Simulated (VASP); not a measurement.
# La5Ga2Br6 (a cell with a defect) in VASP: further runs

Runs on La5Ga2Br6 (a cell with a defect). Level: PBE. Tasks: single point.

Everything below comes from runs of VASP 6.6.1. Logs are shortened: lines on timing, memory, paths and dates and some standing lists are left out, and cuts for length are marked.

## Step 1: The crystal as given

The cell holds a defect, 13 atoms: a = 6.029 Å, b = 6.029 Å, c = 12.058 Å, α = 90.00°, β = 90.00°, γ = 90.00°.

## Step 2: Single point, PBE

Contents of INCAR:

```
SYSTEM = La5Ga2Br6
PREC = Accurate
ENCUT = 520
EDIFF = 1E-6
ISMEAR = 1
SIGMA = 0.15
LREAL = .FALSE.
LASPH = .TRUE.
NELM = 80
ALGO = Normal
ISIF = 2
LWAVE = .FALSE.
LCHARG = .FALSE.
GGA = PE
NBANDS = 74
```

Contents of KPOINTS:

```
regular mesh
0
G
  2 2 1
  0 0 0
```

Contents of POSCAR:

```
La5Ga2Br6
1.0
    6.0289410000      0.0000000000      0.0000000000
    0.0000000000      6.0289410000      0.0000000000
    0.0000000000      0.0000000000     12.0578820000
La Br Ga
5 6 2
Direct
    0.4864494444      0.5230253539     -0.0005279534
   -0.0311820932      0.5059518745      0.2582648429
    0.4724267496      0.0139445717      0.2672154198
    0.1645123082      0.5517979028      0.6527980619
    0.6224174362      0.0335810219      0.7398624402
    0.5215607517      0.0216931962      0.0011816337
   -0.0107426827      0.4861585144      0.0050457452
   -0.0259494993      0.0032438533      0.2221249967
    0.3813963348     -0.0245529024      0.5174567142
   -0.1155425140      0.3254890038      0.4859680995
    0.1097368510      0.0000014928      0.7717544424
    0.4640647503      0.5196698724      0.2477570273
    0.6277799036      0.5323686200      0.7508465417
```

Potentials or basis: VASP PAW PBE potentials, release 64 (La, Br, Ga_d).

The run is started by

```bash
$ cat potpaw_PBE.64/La/POTCAR potpaw_PBE.64/Br/POTCAR potpaw_PBE.64/Ga_d/POTCAR > POTCAR
$ mpirun -np 1 vasp_std > vasp.out
```

OUTCAR:

```text
SYSTEM = La5Ga2Br6
   PREC = Accurate
   ENCUT = 520
   EDIFF = 1E-6
   ISMEAR = 1
   LREAL = .FALSE.
   LASPH = .TRUE.
   NELM = 80
   ISIF = 2
   GGA = PE

 ion  position               nearest neighbor table
   1  0.486  0.523  0.999-  12 3.00   7 3.01   6 3.01   6 3.03   7 3.04  13 3.12
   2  0.969  0.506  0.258-  12 2.99  10 3.00   8 3.03  12 3.05   7 3.06   8 3.06
   3  0.472  0.014  0.267-  12 2.99   8 3.05  12 3.06   8 3.07   9 3.08   6 3.22
   4  0.165  0.552  0.653-  10 2.96  13 3.04  11 3.08
   5  0.622  0.034  0.740-  11 2.97  13 3.01  13 3.02   9 3.07  11 3.12   6 3.21
   6  0.522  0.022  0.001-   1 3.01   1 3.03   5 3.21   3 3.22
   7  0.989  0.486  0.005-   1 3.01   1 3.04   2 3.06
   8  0.974  0.003  0.222-   2 3.03   3 3.05   2 3.06   3 3.07
   9  0.381  0.975  0.517-   5 3.07   3 3.08
  10  0.884  0.325  0.486-   4 2.96   2 3.00
  11  0.110  0.000  0.772-   5 2.97   4 3.08   5 3.12
  12  0.464  0.520  0.248-   3 2.99   2 2.99   1 3.00   2 3.05   3 3.06
  13  0.628  0.532  0.751-   5 3.01   5 3.02   4 3.04   1 3.12

  LATTYP: Found a simple tetragonal cell.
 ALAT       =     6.0289410000
 C/A-ratio  =     2.0000000000

  Lattice vectors:

 A1 = (   6.0289410000,   0.0000000000,   0.0000000000)
 A2 = (   0.0000000000,   6.0289410000,   0.0000000000)
 A3 = (   0.0000000000,   0.0000000000,  12.0578820000)

Analysis of symmetry for initial positions (statically):
=====================================================================
 Subroutine PRICEL returns:
 Original cell was already a primitive cell.

 Routine SETGRP: Setting up the symmetry group for a
 simple tetragonal supercell.

 Subroutine GETGRP returns: Found  1 space group operations
 (whereof  1 operations were pure point group operations)
 out of a pool of 16 trial point group operations.

The static configuration has the point symmetry C_1 .

Analysis of symmetry for dynamics (positions and initial velocities):
=====================================================================
 Subroutine PRICEL returns:
 Original cell was already a primitive cell.

 Routine SETGRP: Setting up the symmetry group for a
 simple tetragonal supercell.

 Subroutine GETGRP returns: Found  1 space group operations
 (whereof  1 operations were pure point group operations)
 out of a pool of 16 trial point group operations.

The dynamic configuration has the point symmetry C_1 .

 Subroutine INISYM returns: Found  1 space group operations
 (whereof  1 operations are pure point group operations),
 and found     1 'primitive' translations

----------------------------------------------------------------------------------------

                                     Primitive cell

  volume of cell :     438.2815

  direct lattice vectors                    reciprocal lattice vectors
     6.028941000  0.000000000  0.000000000     0.165866609  0.000000000  0.000000000
     0.000000000  6.028941000  0.000000000     0.000000000  0.165866609  0.000000000
     0.000000000  0.000000000 12.057882000     0.000000000  0.000000000  0.082933305

  length of vectors
     6.028941000  6.028941000 12.057882000     0.165866609  0.165866609  0.082933305

  position of ions in fractional coordinates (direct lattice)
     0.486449444  0.523025354  0.999472047
     0.968817907  0.505951874  0.258264843
     0.472426750  0.013944572  0.267215420
     0.164512308  0.551797903  0.652798062
     0.622417436  0.033581022  0.739862440
     0.521560752  0.021693196  0.001181634
     0.989257317  0.486158514  0.005045745
     0.974050501  0.003243853  0.222124997
     0.381396335  0.975447098  0.517456714
     0.884457486  0.325489004  0.485968099
     0.109736851  0.000001493  0.771754442
     0.464064750  0.519669872  0.247757027
     0.627779904  0.532368620  0.750846542

  ion indices of the primitive-cell ions
   primitive index   ion index
                 1           1
                 2           2
                 3           3
                 4           4
                 5           5
                 6           6
                 7           7
                 8           8
                 9           9
                10          10
                11          11
                12          12
                13          13

----------------------------------------------------------------------------------------

 KPOINTS: regular mesh

Automatic generation of k-mesh.
 Grid dimensions read from file:
 generate k-points for:    2    2    1

 Generating k-lattice:

  Cartesian coordinates                     Fractional coordinates (reciprocal lattice)
     0.082933305  0.000000000  0.000000000     0.500000000  0.000000000  0.000000000
     0.000000000  0.082933305  0.000000000     0.000000000  0.500000000  0.000000000
     0.000000000  0.000000000  0.082933305     0.000000000  0.000000000  1.000000000

  Length of vectors
     0.082933305  0.082933305  0.082933305

[... 52 lines left out ...]
     AMIX_MAG =   1.60;   BMIX_MAG =  1.00
  volume/ion in A,a.u.               =      33.71       227.51
  Fermi-wavevector in a.u.,A,eV,Ry     =   1.071829  2.025463 15.630610  1.148817
  Thomas-Fermi vector in A             =   2.207581
   LORBIT       =      0    0 simple, 1 ext, 2 COOP (PROOUT), +10 PAW based schemes
   GGA     = PE    functional components
   LHFCALC =     F    Hartree Fock is set to
   AEXX    =    0.0000 exact exchange contribution
   IVDW    =     0    specifies the selected vdW correction
   LEPSILON=     F    determine dielectric tensor
   LRPA    =     F    only Hartree local field effects (RPA)
 non-spin polarized calculation
 Methfessel and Paxton  Order N= 1 SIGMA  =   0.15
  energy-cutoff  :      520.00
  volume of cell :      438.28
 maximum number of plane-waves:     11822
 NGX is ok and might be reduce to    48
   NGX = 23   NGY = 23   NGZ = 45

 number of electron     122.9999995 magnetization

 Free energy of the ion-electron system (eV)
  ---------------------------------------------------
  ext. energy  EPLUGINS =         0.00000000
  ---------------------------------------------------
  free energy    TOTEN  =       -57.12657799 eV

  energy without entropy =      -57.13004951  energy(sigma->0) =      -57.12773517

 E-fermi :   5.2062     XC(G=0):  -8.6528

 val. band max:        5.1302668693   @ k =   0.5000   0.0000   0.0000
 cond. band min:       5.2912237687   @ k =   0.0000   0.0000   0.0000
 fundamental gap:      0.1609568994
 Fermi energy:         5.2061696446

 k-point     1 :       0.0000    0.0000    0.0000
  band No.  band energies     occupation
      1     -28.7029      2.00000
      2     -28.3442      2.00000
      3     -28.2913      2.00000
      4     -28.2366      2.00000
      5     -28.2086      2.00000
      6     -12.7367      2.00000
[... 65 lines left out ...]
     72       6.1851     -0.00000
     73       6.2221     -0.00000

 k-point     2 :       0.5000    0.0000    0.0000
  band No.  band energies     occupation
      1     -28.7025      2.00000
      2     -28.3417      2.00000
      3     -28.2910      2.00000
      4     -28.2348      2.00000
      5     -28.2112      2.00000
      6     -12.8985      2.00000
[... 65 lines left out ...]
     72       6.2193     -0.00000
     73       6.2682     -0.00000

 k-point     3 :       0.0000    0.5000    0.0000
  band No.  band energies     occupation
      1     -28.7024      2.00000
      2     -28.3417      2.00000
      3     -28.2908      2.00000
      4     -28.2370      2.00000
      5     -28.2095      2.00000
      6     -12.8989      2.00000
[... 65 lines left out ...]
     72       6.1767     -0.00000
     73       6.1915     -0.00000

 k-point     4 :       0.5000    0.5000    0.0000
  band No.  band energies     occupation
      1     -28.7023      2.00000
      2     -28.3411      2.00000
      3     -28.2902      2.00000
      4     -28.2348      2.00000
      5     -28.2106      2.00000
      6     -13.1792      2.00000
[... 65 lines left out ...]
     72       6.2358     -0.00000
     73       6.2720     -0.00000
 [bands above 73 left out]

------------------------ aborting loop because EDIFF is reached ----------------------------------------

  FORCE on cell =-STRESS in cart. coord.  units (eV):
  Direction    XX          YY          ZZ          XY          YZ          ZX
  --------------------------------------------------------------------------------------
  -------------------------------------------------------------------------------------
  Total        1.7075861     -1.0676415     -0.7227402     -0.9517377      1.4319923      2.8613704
  in kB        6.2422348     -3.9028595     -2.6420420     -3.4791628      5.2347768     10.4599973
  external PRESSURE =      -0.1008889 kB  Pullay stress =       0.0000000 kB

 VOLUME and BASIS-vectors are now :
 -----------------------------------------------------------------------------
  energy-cutoff  :      520.00
  volume of cell :      438.28
      direct lattice vectors                 reciprocal lattice vectors
     6.028941000  0.000000000  0.000000000     0.165866609  0.000000000  0.000000000
     0.000000000  6.028941000  0.000000000     0.000000000  0.165866609  0.000000000
     0.000000000  0.000000000 12.057882000     0.000000000  0.000000000  0.082933305

 POSITION                                       TOTAL-FORCE (eV/Angst)
 -----------------------------------------------------------------------------------
      2.93277      3.15329     12.05152         0.085870     -0.038267     -0.080888
      5.84095      3.05035      3.11413         0.047259     -0.017912     -0.023674
      2.84823      0.08407      3.22205         0.050778     -0.047655     -0.050460
      0.99183      3.32676      7.87136        -0.344563     -0.029141      0.545308
      3.75252      0.20246      8.92117         0.001521     -0.036405     -0.112027
      3.14446      0.13079      0.01425         0.036814     -0.018365     -0.033779
      5.96417      2.93102      0.06084         0.047731      0.036696     -0.056569
      5.87249      0.01956      2.67836         0.032660      0.021458     -0.004013
      2.29942      5.88091      6.23943        -0.060042     -0.231413     -0.038139
      5.33234      1.96235      5.85975         0.031043      0.020416     -0.020325
      0.66160      0.00001      9.30572        -0.003510      0.343721      0.009004
      2.79782      3.13306      2.98742         0.050686     -0.018023     -0.085446
      3.78485      3.20962      9.05362         0.023754      0.014890     -0.048992
 -----------------------------------------------------------------------------------
    total drift:                               -0.000586     -0.000183      0.000044

  FREE ENERGIE OF THE ION-ELECTRON SYSTEM (eV)
  ---------------------------------------------------
  free  energy   TOTEN  =       -57.1265779946 eV

  energy  without entropy=      -57.1300495142  energy(sigma->0) =      -57.12773517
```

It took 3.4 min on 1 thread of Intel Xeon 6975P-C (Granite Rapids), shared host; peak memory 0.54 GiB.

Results:

| Quantity | Value |
| --- | --- |
| Free energy | -57.1266 eV |
| Pressure | 0.0 GPa |
| Largest force | 0.646 eV/Å |
| Band gap on the k mesh | none (metal or under the smearing width) |

Forces on the atoms (eV/Å):
```
La   0.086 -0.038 -0.081
La   0.047 -0.018 -0.024
La   0.051 -0.048 -0.050
La  -0.345 -0.029  0.545
La   0.002 -0.036 -0.112
Br   0.037 -0.018 -0.034
Br   0.048  0.037 -0.057
Br   0.033  0.021 -0.004
Br  -0.060 -0.231 -0.038
Br   0.031  0.020 -0.020
Br  -0.004  0.344  0.009
Ga   0.051 -0.018 -0.085
Ga   0.024  0.015 -0.049
```

Stress tensor (GPa, compression positive):
```
 0.62 -0.35  1.05
-0.35 -0.39  0.52
 1.05  0.52 -0.26
```

Caveat: the k mesh is coarse (spacing up to 0.52 Å⁻¹), so the values aren't converged; an odd number of electrons without spin polarisation forces a metal; a magnetic or distorted state may lie lower.

## Step 3: Single point, PBE

Contents of INCAR:

```
SYSTEM = La5Ga2Br6
ALGO     = Normal         ! electronic algorithm
EDIFF    = 1E-7           ! SCF threshold, eV
ENCUT    = 520            ! plane-wave cutoff, eV
GGA      = PE             ! functional
ISIF     = 2              ! what is computed and relaxed
ISMEAR   = 1              ! smearing method
LASPH    = .TRUE.         ! aspherical terms in the spheres
LCHARG   = .FALSE.        ! write CHGCAR
LREAL    = .FALSE.        ! projectors in reciprocal space
LWAVE    = .FALSE.        ! write WAVECAR
NBANDS   = 74             ! bands
NELM     = 80             ! most SCF steps
PREC     = Accurate       ! precision mode
SIGMA    = 0.15           ! smearing width, eV
```

Contents of KPOINTS:

```
k-points
0
G
  2 2 1
  0 0 0
```

Contents of POSCAR:

```
La5Ga2Br6
1.0
    6.0289410000      0.0000000000      0.0000000000
    0.0000000000      6.0289410000      0.0000000000
    0.0000000000      0.0000000000     12.0578820000
La Br Ga
5 6 2
Direct
    0.5082121387      0.5213950510     -0.0021052619
   -0.0153612384      0.5062106264      0.2612556666
    0.4851356150      0.0110007711      0.2676474193
    0.0887799366      0.5348398666      0.7062045391
    0.5826864121      0.0329666520      0.7326544579
    0.5229002904      0.0206615059     -0.0008603501
    0.0102279986      0.5014544014     -0.0028088681
   -0.0142199103      0.0048648676      0.2209908838
    0.3687679146     -0.0615932383      0.5104879945
   -0.0960662909      0.3471855173      0.4945108104
    0.0771558388      0.0292462640      0.7770816633
    0.4811617828      0.5120537753      0.2449142395
    0.5851470432      0.5325336572      0.7511327445
```

Potentials or basis: VASP PAW PBE potentials, release 64 (La, Br, Ga_d).

The run is started by

```bash
$ cat potpaw_PBE.64/La/POTCAR potpaw_PBE.64/Br/POTCAR potpaw_PBE.64/Ga_d/POTCAR > POTCAR
$ mpirun -np 1 vasp_std > vasp.out
```

Wall time 3.7 min (1 thread of Intel Xeon 6975P-C (Granite Rapids), shared host); peak memory 0.54 GiB.

It converged, with:

| Item | Value |
| --- | --- |
| Free energy | -57.7621 eV |
| Pressure | -0.1 GPa |
| Largest force | 0.278 eV/Å |
| Band gap on the k mesh | none (metal or under the smearing width) |

Forces in eV/Å, atoms in the order of the input:
```
La   0.060 -0.009 -0.027
La   0.069 -0.004 -0.002
La   0.047 -0.025 -0.032
La  -0.166 -0.042  0.219
La  -0.083  0.001 -0.033
Br   0.018  0.001 -0.028
Br   0.067  0.038 -0.046
Br   0.044  0.010 -0.017
Br  -0.014 -0.086 -0.043
Br   0.063  0.068  0.029
Br  -0.067  0.070  0.007
Ga   0.060 -0.015  0.005
Ga  -0.098 -0.005 -0.029
```

Stress tensor (GPa, compression positive):
```
 0.58 -0.55  0.79
-0.55  0.03  0.43
 0.79  0.43 -0.75
```

Levels at points of the mesh, in eV from the Fermi level:
```tsv
k point	band 57	band 58	band 59	band 60	band 61	band 62	band 63	band 64	band 65	band 66
(0.00, 0.00, 0.00)	-0.61	-0.49	-0.49	-0.39	-0.33	0.44	0.55	0.57	0.87	0.98
(0.50, 0.00, 0.00)	-1.14	-0.96	-0.76	-0.48	-0.20	0.10	0.58	0.92	0.97	1.04
(0.00, 0.50, 0.00)	-1.15	-1.04	-0.87	-0.57	-0.28	-0.08	0.68	0.90	0.95	1.05
(0.50, 0.50, 0.00)	-1.39	-1.36	-1.30	-1.14	-0.59	-0.39	1.05	1.09	1.11	1.13
```

Caveat: the k mesh is coarse (spacing up to 0.52 Å⁻¹), so the values aren't converged; an odd number of electrons without spin polarisation forces a metal; a magnetic or distorted state may lie lower. The run has no spin-orbit coupling, so splittings on La are missing.

## Step 4: Single point, PBE

Contents of INCAR:

```
SYSTEM = La5Ga2Br6
  PREC = Accurate
  ENCUT = 520
  EDIFF = 1E-6
  ISMEAR = 1
  SIGMA = 0.15
  LREAL = .FALSE.
  LASPH = .TRUE.
  NELM = 100
  ALGO = Normal
  ISIF = 2
  LWAVE = .FALSE.
  LCHARG = .FALSE.
  GGA = PE
  NBANDS = 74
```

Contents of KPOINTS:

```
regular mesh
0
G
  2 2 1
  0 0 0
```

Contents of POSCAR:

```
La5Ga2Br6
1.0
    6.0289410000      0.0000000000      0.0000000000
    0.0000000000      6.0289410000      0.0000000000
    0.0000000000      0.0000000000     12.0578820000
La Br Ga
5 6 2
Direct
    0.5186794828      0.5181983038      0.0001910783
    0.0198016534      0.5189752230      0.2676840759
    0.5195006884      0.0192806664      0.2676923692
    0.0198024827      0.5189856726      0.7326967539
    0.5195016836      0.0192886280      0.7326809965
    0.5090671811      0.0183217915      0.0001870146
    0.0188099369      0.5086017594      0.0001901661
    0.0178431005      0.0173212841      0.2193485556
    0.3727162034     -0.0705659584      0.5001867658
   -0.0686536823      0.3714562806      0.5001913271
    0.0178435981      0.0173307385      0.7810345963
    0.5186069991      0.5180327689      0.2457795656
    0.5186081602      0.5180400671      0.7546004348
```

The run is started by

```bash
$ cat potpaw_PBE.64/La/POTCAR potpaw_PBE.64/Br/POTCAR potpaw_PBE.64/Ga_d/POTCAR > POTCAR
$ mpirun -np 1 vasp_std > vasp.out
```

Wall time 3.2 min (1 thread of Intel Xeon 6975P-C (Granite Rapids), shared host); peak memory 0.54 GiB.

It converged, with:

```yaml
Free_energy: -57.9387 eV
Pressure: 0.4 GPa
Largest_force: 0.026 eV/Å
Band_gap_on_the_k_mesh: none (metal or under the smearing width)
```

Forces in eV/Å, atoms in the order of the input:
```
La  -0.005 -0.005  0.000
La  -0.005 -0.003 -0.005
La  -0.003 -0.005 -0.004
La  -0.005 -0.003  0.005
La  -0.003 -0.005  0.004
Br   0.001  0.003  0.000
Br   0.003  0.001  0.000
Br   0.000 -0.001  0.004
Br   0.004  0.011  0.000
Br   0.009  0.005  0.000
Br   0.000 -0.001 -0.004
Ga   0.002  0.002  0.026
Ga   0.002  0.002 -0.026
```

Stress tensor (GPa, compression positive):
```
 0.71 -0.37  0.00
-0.37  0.72  0.00
 0.00  0.00 -0.33
```

Levels at points of the mesh, in eV from the Fermi level:
```
           k point  band 59  band 60  band 61  band 62  band 63  band 64
(0.00, 0.00, 0.00)    -0.43    -0.40    -0.39     0.55     0.57     0.67
(0.50, 0.00, 0.00)    -0.79    -0.46    -0.22     0.00     0.67     0.97
(0.00, 0.50, 0.00)    -0.79    -0.46    -0.22     0.01     0.67     0.97
(0.50, 0.50, 0.00)    -1.30    -1.21    -0.51    -0.49     1.15     1.18
```

Caveat: the k mesh is coarse (spacing up to 0.52 Å⁻¹), so the values aren't converged; an odd number of electrons without spin polarisation forces a metal; a magnetic or distorted state may lie lower.
